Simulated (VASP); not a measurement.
# LuAs (Fm-3m) in VASP: further runs, part 2 of 2

VASP 6.6.1. Earlier steps stand in the parts before.

## (3) Single point, PBEsol

This run uses another cell than the first one, of 20.97 Å³/atom.

File INCAR:

```
PREC = Accurate
ENCUT = 600
EDIFF = 1E-6
ISMEAR = 1
SIGMA = 0.1
LREAL = False
LASPH = True
NELM = 120
ALGO = Normal
ISIF = 2
LWAVE = False
LCHARG = False
GGA = PS
NBANDS = 22
GGA_COMPAT = False
```

File KPOINTS:

```
regular mesh
0
Gamma
  8 8 8
```

File POSCAR:

```
LuAs
1.0
    0.0000000000      2.7576310873      2.7576310873
    2.7576310873      0.0000000000      2.7576310873
    2.7576310873      2.7576310873      0.0000000000
Lu As
1 1
Direct
    0.5000000000      0.5000000000      0.5000000000
    0.0000000000      0.0000000000      0.0000000000
```

Potentials or basis: VASP PAW PBE potentials, release 64 (Lu, As).

The run is started by

```
$ cat potpaw_PBE.64/Lu/POTCAR potpaw_PBE.64/As/POTCAR > POTCAR
$ mpirun -np 1 vasp_std > vasp.out
```

OUTCAR:

```text
PREC = Accurate
   ENCUT = 600
   EDIFF = 1E-6
   ISMEAR = 1
   LREAL = False
   LASPH = True
   NELM = 120
   ISIF = 2
   GGA = PS

 ion  position               nearest neighbor table
   1  0.500  0.500  0.500-   2 2.76   2 2.76   2 2.76   2 2.76   2 2.76   2 2.76
   2  0.000  0.000  0.000-   1 2.76   1 2.76   1 2.76   1 2.76   1 2.76   1 2.76

  LATTYP: Found a face centered cubic cell.
 ALAT       =     5.5152621746

  Lattice vectors:

 A1 = (   0.0000000000,   2.7576310873,   2.7576310873)
 A2 = (   2.7576310873,   0.0000000000,   2.7576310873)
 A3 = (   2.7576310873,   2.7576310873,   0.0000000000)

Analysis of symmetry for initial positions (statically):
=====================================================================
 Subroutine PRICEL returns:
 Original cell was already a primitive cell.

 Routine SETGRP: Setting up the symmetry group for a
 face centered cubic supercell.

 Subroutine GETGRP returns: Found 48 space group operations
 (whereof 48 operations were pure point group operations)
 out of a pool of 48 trial point group operations.

The static configuration has the point symmetry O_h .

Analysis of symmetry for dynamics (positions and initial velocities):
=====================================================================
 Subroutine PRICEL returns:
 Original cell was already a primitive cell.

 Routine SETGRP: Setting up the symmetry group for a
 face centered cubic supercell.

 Subroutine GETGRP returns: Found 48 space group operations
 (whereof 48 operations were pure point group operations)
 out of a pool of 48 trial point group operations.

The dynamic configuration has the point symmetry O_h .

 Subroutine INISYM returns: Found 48 space group operations
 (whereof 48 operations are pure point group operations),
 and found     1 'primitive' translations

----------------------------------------------------------------------------------------

                                     Primitive cell

  volume of cell :      41.9410

  direct lattice vectors                    reciprocal lattice vectors
     0.000000000  2.757631087  2.757631087    -0.181315043  0.181315043  0.181315043
     2.757631087  0.000000000  2.757631087     0.181315043 -0.181315043  0.181315043
     2.757631087  2.757631087  0.000000000     0.181315043  0.181315043 -0.181315043

  length of vectors
     3.899879284  3.899879284  3.899879284     0.314046867  0.314046867  0.314046867

  position of ions in fractional coordinates (direct lattice)
     0.500000000  0.500000000  0.500000000
     0.000000000  0.000000000  0.000000000

  ion indices of the primitive-cell ions
   primitive index   ion index
                 1           1
                 2           2

----------------------------------------------------------------------------------------

 KPOINTS: regular mesh

Automatic generation of k-mesh.
 Grid dimensions read from file:
 generate k-points for:    8    8    8

 Generating k-lattice:

  Cartesian coordinates                     Fractional coordinates (reciprocal lattice)
    -0.022664380  0.022664380  0.022664380     0.125000000  0.000000000  0.000000000
     0.022664380 -0.022664380  0.022664380     0.000000000  0.125000000  0.000000000
     0.022664380  0.022664380 -0.022664380     0.000000000  0.000000000  0.125000000

  Length of vectors
     0.039255858  0.039255858  0.039255858

  Shift w.r.t. Gamma in fractional coordinates (k-lattice)
     0.000000000  0.000000000  0.000000000

 Subroutine IBZKPT returns following result:
 ===========================================

 Found     29 irreducible k-points:

 Following reciprocal coordinates:
            Coordinates               Weight
  0.000000  0.000000  0.000000      1.000000
  0.125000  0.000000  0.000000      8.000000
  0.250000  0.000000  0.000000      8.000000
  0.375000  0.000000  0.000000      8.000000
  0.500000  0.000000  0.000000      4.000000
  0.125000  0.125000  0.000000      6.000000
[... 16 lines left out ...]
  0.500000  0.250000  0.125000     48.000000
 -0.375000  0.250000  0.125000     24.000000
 [... further k-points ...]
   k-points           NKPTS =     29   k-points in BZ     NKDIM =     29   number of bands    NBANDS=     22
   number of dos      NEDOS =    301   number of ions     NIONS =      2
   total plane-waves  NPLWV =  32768
   dimension x,y,z NGX =    32 NGY =   32 NGZ =   32
   dimension x,y,z NGXF=    64 NGYF=   64 NGZF=   64
   ions per type =               1   1
   NGX,Y,Z   is equivalent  to a cutoff of  13.64, 13.64, 13.64 a.u.
   NGXF,Y,Z  is equivalent  to a cutoff of  27.28, 27.28, 27.28 a.u.
 SYSTEM =  unknown system
   PREC   = accura    normal or accurate (medium, high low for compatibility)
   ISTART =      0    job   : 0-new  1-cont  2-samecut
   ICHARG =      2    charge: 1-file 2-atom 10-const
   ISPIN  =      1    spin polarized calculation?
   LNONCOLLINEAR =      F non collinear calculations
   LSORBIT =      F    spin-orbit coupling
   LASPH  =      T    aspherical Exc in radial PAW
   ENCUT  =  600.0 eV  44.10 Ry    6.64 a.u.   7.79  7.79  7.79*2*pi/ulx,y,z
   NELM   =    120;   NELMIN=  2; NELMDL= -5     # of ELM steps
   EDIFF  = 0.1E-05   stopping-criterion for ELM
   LREAL  =      F    real-space projection
   EDIFFG = 0.1E-04   stopping-criterion for IOM
   NSW    =      0    number of steps for IOM
   IBRION =     -1    ionic relax: 0-MD 1-quasi-New 2-CG
   NFREE  =      0    steps in history (QN), initial steepest desc. (CG)
   ISIF   =      2    stress and relaxation
   ISYM   =      2    0-nonsym 1-usesym 2-fastsym
   POTIM  = 0.5000    time-step for ionic-motion
   TEBEG  =    0.0;   TEEND  =   0.0 temperature during run
   PSTRESS=    0.0 pullay stress
   NELECT =      30.0000    total number of electrons
   NUPDOWN=      -1.0000    fix difference up-down
   EMIN   =  10.00;   EMAX   =-10.00  energy-range for DOS
   EFERMI =   0.00;   METHOD = LEGACY
   ISMEAR =     1;   SIGMA  =   0.10  broadening in eV -4-tet -1-fermi 0-gaus
   EFERMI_NEDOS =   21; number of points for ismear=-14 and -15
   IALGO  =     38    algorithm
   IMIX   =      4    mixing-type and parameters
     AMIX     =   0.40;   BMIX     =  1.00
     AMIX_MAG =   1.60;   BMIX_MAG =  1.00
  volume/ion in A,a.u.               =      20.97       141.52
  Fermi-wavevector in a.u.,A,eV,Ry     =   1.464094  2.766737 29.165074  2.143572
  Thomas-Fermi vector in A             =   2.580111
   LORBIT       =      0    0 simple, 1 ext, 2 COOP (PROOUT), +10 PAW based schemes
   GGA     = PS    functional components
   LHFCALC =     F    Hartree Fock is set to
   AEXX    =    0.0000 exact exchange contribution
   IVDW    =     0    specifies the selected vdW correction
   LEPSILON=     F    determine dielectric tensor
   LRPA    =     F    only Hartree local field effects (RPA)
 non-spin polarized calculation
 Methfessel and Paxton  Order N= 1 SIGMA  =   0.10
  energy-cutoff  :      600.00
  volume of cell :       41.94
 maximum number of plane-waves:      1424
   NGX = 15   NGY = 15   NGZ = 15

 number of electron      30.0000005 magnetization

 Free energy of the ion-electron system (eV)
  ---------------------------------------------------
  ext. energy  EPLUGINS =         0.00000000
  ---------------------------------------------------
  free energy    TOTEN  =       -12.94061358 eV

  energy without entropy =      -12.94045044  energy(sigma->0) =      -12.94055920

 E-fermi :   4.0746     XC(G=0): -11.3403

 val. band max:        3.9326826476   @ k =   0.1250   0.0000   0.0000
 cond. band min:       4.0775901782   @ k =   0.1250   0.1250   0.0000
 fundamental gap:      0.1449075307
 Fermi energy:         4.0746188522

 k-point     1 :       0.0000    0.0000    0.0000
  band No.  band energies     occupation
      1     -51.6555      2.00000
      2     -22.3106      2.00000
      3     -22.3106      2.00000
      4     -22.3106      2.00000
      5      -7.8462      2.00000
      6      -0.5118      2.00000
[... 14 lines left out ...]
     21       8.2587      0.00000
     22      12.2793      0.00000

 k-point     2 :       0.1250    0.0000    0.0000
  band No.  band energies     occupation
      1     -51.6547      2.00000
      2     -22.3413      2.00000
      3     -22.3129      2.00000
      4     -22.3129      2.00000
      5      -7.6202      2.00000
      6      -0.5227      2.00000
[... 14 lines left out ...]
     21       9.5300      0.00000
     22      13.0057      0.00000
[... 523 lines left out ...]
     21      12.4285      0.00000
     22      13.7525      0.00000

 k-point    24 :      -0.3750    0.2500    0.1250
  band No.  band energies     occupation
      1     -51.6486      2.00000
      2     -22.4810      2.00000
      3     -22.3775      2.00000
      4     -22.3442      2.00000
      5      -5.9077      2.00000
      6      -0.6492      2.00000
[... 14 lines left out ...]
     21      11.6120      0.00000
     22      14.7638      0.00000

 [... further k-points ...]
[... 5 lines left out ...]
  --------------------------------------------------------------------------------------
  -------------------------------------------------------------------------------------
  Total        1.4461826      1.4461826      1.4461826      0.0000000      0.0000000      0.0000000
  in kB       55.2452856     55.2452856     55.2452856      0.0000000      0.0000000      0.0000000
  external PRESSURE =      55.2452856 kB  Pullay stress =       0.0000000 kB

 VOLUME and BASIS-vectors are now :
 -----------------------------------------------------------------------------
  energy-cutoff  :      600.00
  volume of cell :       41.94
      direct lattice vectors                 reciprocal lattice vectors
     0.000000000  2.757631087  2.757631087    -0.181315043  0.181315043  0.181315043
     2.757631087  0.000000000  2.757631087     0.181315043 -0.181315043  0.181315043
     2.757631087  2.757631087  0.000000000     0.181315043  0.181315043 -0.181315043

 POSITION                                       TOTAL-FORCE (eV/Angst)
 -----------------------------------------------------------------------------------
      2.75763      2.75763      2.75763        -0.000000      0.000000     -0.000000
      0.00000      0.00000      0.00000         0.000000     -0.000000      0.000000
 -----------------------------------------------------------------------------------
    total drift:                               -0.000000     -0.000000      0.000000

  FREE ENERGIE OF THE ION-ELECTRON SYSTEM (eV)
  ---------------------------------------------------
  free  energy   TOTEN  =       -12.9406135803 eV

  energy  without entropy=      -12.9404504399  energy(sigma->0) =      -12.94055920
```

Wall time 22 s (1 thread of Intel Xeon 6975P-C (Granite Rapids), shared host); peak memory 0.2 GiB.

What came out:

```yaml
Free_energy: -12.9406 eV
Pressure: 5.5 GPa
Band_gap_on_the_k_mesh: zero (bands 15 and 16 overlap by 1.60 eV)
```

Levels at points of the mesh, in eV from the Fermi level:
| k point | band 11 | band 12 | band 13 | band 14 | band 15 | band 16 | band 17 | band 18 | band 19 | band 20 |
| --- | --- | --- | --- | --- | --- | --- | --- | --- | --- | --- |
| (0.00, 0.00, 0.00) | -4.47 | -4.47 | 0.89 | 0.89 | 0.89 | 1.48 | 1.48 | 1.48 | 2.53 | 2.53 |
| (0.50, 0.00, 0.00) | -4.49 | -4.47 | -4.46 | -2.25 | -2.25 | 4.00 | 4.48 | 4.48 | 4.58 | 7.76 |
| (0.50, 0.50, 0.00) | -4.50 | -4.49 | -3.36 | -0.76 | -0.72 | -0.72 | 3.37 | 3.85 | 5.49 | 5.49 |

Caveat: the cell stands under pressure; the PAW data sets were made with another functional, which shifts forces and pressure a little; spin-orbit coupling is left out, which moves the levels of the heavy elements.

## (4) Single point, PBEsol

This run uses another cell than the first one, of 21.59 Å³/atom.

File INCAR:

```
ALGO = Normal
EDIFF = 1E-6
ENCUT = 600
GGA = PS
GGA_COMPAT = F
ISIF = 2
ISMEAR = 1
LASPH = T
LCHARG = T
LELF = T
LREAL = F
LVHAR = T
LWAVE = F
NBANDS = 22
NELM = 120
PREC = Accurate
SIGMA = 0.1
```

File KPOINTS:

```
k-points
0
Gamma
  8 8 8
```

File POSCAR:

```
LuAs
1.0
    0.0000000000      2.7844907298      2.7844907298
    2.7844907298      0.0000000000      2.7844907298
    2.7844907298      2.7844907298      0.0000000000
Lu As
1 1
Direct
    0.5000000000      0.5000000000      0.5000000000
    0.0000000000      0.0000000000      0.0000000000
```

Potentials or basis: VASP PAW PBE potentials, release 64 (Lu, As).

The run is started by

```
$ cat potpaw_PBE.64/Lu/POTCAR potpaw_PBE.64/As/POTCAR > POTCAR
$ mpirun -np 1 vasp_std > vasp.out
```

OUTCAR:

```text
EDIFF = 1E-6
   ENCUT = 600
   GGA = PS
   ISIF = 2
   ISMEAR = 1
   LASPH = T
   LREAL = F
   NELM = 120
   PREC = Accurate

 ion  position               nearest neighbor table
   1  0.500  0.500  0.500-   2 2.78   2 2.78   2 2.78   2 2.78   2 2.78   2 2.78
   2  0.000  0.000  0.000-   1 2.78   1 2.78   1 2.78   1 2.78   1 2.78   1 2.78

  LATTYP: Found a face centered cubic cell.
 ALAT       =     5.5689814596

  Lattice vectors:

 A1 = (   0.0000000000,   2.7844907298,   2.7844907298)
 A2 = (   2.7844907298,   0.0000000000,   2.7844907298)
 A3 = (   2.7844907298,   2.7844907298,   0.0000000000)

Analysis of symmetry for initial positions (statically):
=====================================================================
 Subroutine PRICEL returns:
 Original cell was already a primitive cell.

 Routine SETGRP: Setting up the symmetry group for a
 face centered cubic supercell.

 Subroutine GETGRP returns: Found 48 space group operations
 (whereof 48 operations were pure point group operations)
 out of a pool of 48 trial point group operations.

[... 158 lines left out ...]
  free energy    TOTEN  =       -12.97158769 eV

  energy without entropy =      -12.97133845  energy(sigma->0) =      -12.97150461

 E-fermi :   3.8695     XC(G=0): -11.1942

 val. band max:        3.7374168799   @ k =   0.1250   0.0000   0.0000
 cond. band min:       3.8746180789   @ k =   0.1250   0.1250   0.0000
 fundamental gap:      0.1372011990
 Fermi energy:         3.8694577765

 k-point     1 :       0.0000    0.0000    0.0000
  band No.  band energies     occupation
      1     -51.9342      2.00000
      2     -22.5823      2.00000
      3     -22.5823      2.00000
      4     -22.5823      2.00000
      5      -7.8979      2.00000
      6      -0.7601      2.00000
[... 589 lines left out ...]
     21      11.2440      0.00000
     22      14.3249      0.00000

 [... further k-points ...]

------------------------ aborting loop because EDIFF is reached ----------------------------------------

  FORCE on cell =-STRESS in cart. coord.  units (eV):
  Direction    XX          YY          ZZ          XY          YZ          ZX
  --------------------------------------------------------------------------------------
  -------------------------------------------------------------------------------------
  Total        0.7076838      0.7076838      0.7076838      0.0000000     -0.0000000      0.0000000
  in kB       26.2592612     26.2592612     26.2592612      0.0000000     -0.0000000      0.0000000
  external PRESSURE =      26.2592612 kB  Pullay stress =       0.0000000 kB

 VOLUME and BASIS-vectors are now :
 -----------------------------------------------------------------------------
  energy-cutoff  :      600.00
  volume of cell :       43.18
      direct lattice vectors                 reciprocal lattice vectors
     0.000000000  2.784490730  2.784490730    -0.179566049  0.179566049  0.179566049
     2.784490730  0.000000000  2.784490730     0.179566049 -0.179566049  0.179566049
     2.784490730  2.784490730  0.000000000     0.179566049  0.179566049 -0.179566049

 POSITION                                       TOTAL-FORCE (eV/Angst)
 -----------------------------------------------------------------------------------
      2.78449      2.78449      2.78449         0.000000      0.000000     -0.000000
      0.00000      0.00000      0.00000        -0.000000     -0.000000      0.000000
 -----------------------------------------------------------------------------------
    total drift:                               -0.000000     -0.000000      0.000000

  FREE ENERGIE OF THE ION-ELECTRON SYSTEM (eV)
  ---------------------------------------------------
  free  energy   TOTEN  =       -12.9715876862 eV

  energy  without entropy=      -12.9713384517  energy(sigma->0) =      -12.97150461
```

OSZICAR:

```text
N       E                     dE             d eps       ncg     rms          rms(c)
DAV:   1     0.143161371600E+03    0.14316E+03   -0.13203E+04  1702   0.468E+03
DAV:   2     0.576951157051E+00   -0.14258E+03   -0.13528E+03  1420   0.492E+02
DAV:   3    -0.128859914975E+02   -0.13463E+02   -0.13265E+02  1802   0.889E+01
DAV:   4    -0.133626373866E+02   -0.47665E+00   -0.47220E+00  1790   0.143E+01
DAV:   5    -0.133764765762E+02   -0.13839E-01   -0.13835E-01  1676   0.211E+00    0.606E+00
DAV:   6    -0.130125831091E+02    0.36389E+00   -0.75163E-01  2122   0.315E+01    0.308E+00
DAV:   7    -0.129751411699E+02    0.37442E-01   -0.22347E-01  1698   0.331E+00    0.106E+00
DAV:   8    -0.129715781701E+02    0.35630E-02   -0.23750E-02  2042   0.186E+00    0.180E-01
DAV:   9    -0.129715151102E+02    0.63060E-04   -0.13072E-03  1910   0.374E-01    0.787E-02
DAV:  10    -0.129715893663E+02   -0.74256E-04   -0.19511E-04  1552   0.999E-02    0.317E-02
DAV:  11    -0.129715881752E+02    0.11911E-05   -0.36278E-05  1858   0.419E-02    0.430E-03
DAV:  12    -0.129715876862E+02    0.48900E-06   -0.20378E-06  1456   0.132E-02
   1 F= -.12971588E+02 E0= -.12971505E+02  d E =-.249234E-03
```

Run time: 28 s. Hardware: 1 thread of Intel Xeon 6975P-C (Granite Rapids), shared host; peak memory 0.2 GiB.

What came out:

* Free energy: -12.9716 eV
* Pressure: 2.6 GPa
* Band gap on the k mesh: zero (bands 15 and 16 overlap by 1.50 eV)

Caveat: the PAW data sets were made with another functional, which shifts forces and pressure a little; spin-orbit coupling is left out, which moves the levels of the heavy elements.

## (5) Summary

```tsv
cell	gap on the mesh (eV)	pressure (GPa)
a = 3.842 Å, angles 60.0°, 2 atoms	none	10.7
a = 3.900 Å, angles 60.0°, 2 atoms	none	5.5
a = 3.938 Å, angles 60.0°, 2 atoms	none	2.6
```

Alike in all rows: task single point; level PBEsol; potentials or basis VASP PAW PBE potentials, release 64 (Lu, As); no spin polarisation; k mesh 8 × 8 × 8; cutoff (eV) 600; smearing methfessel-paxton 0.1 eV.

Caveats: the PAW data sets were made with another functional, which shifts forces and pressure a little; spin-orbit coupling is left out, which moves the levels of the heavy elements; the cell stands under pressure (at least some runs).

Absolute energies hang on the potentials; compare differences alone.

The gap in the log of VASP goes by the Fermi energy; the results here count the filled bands.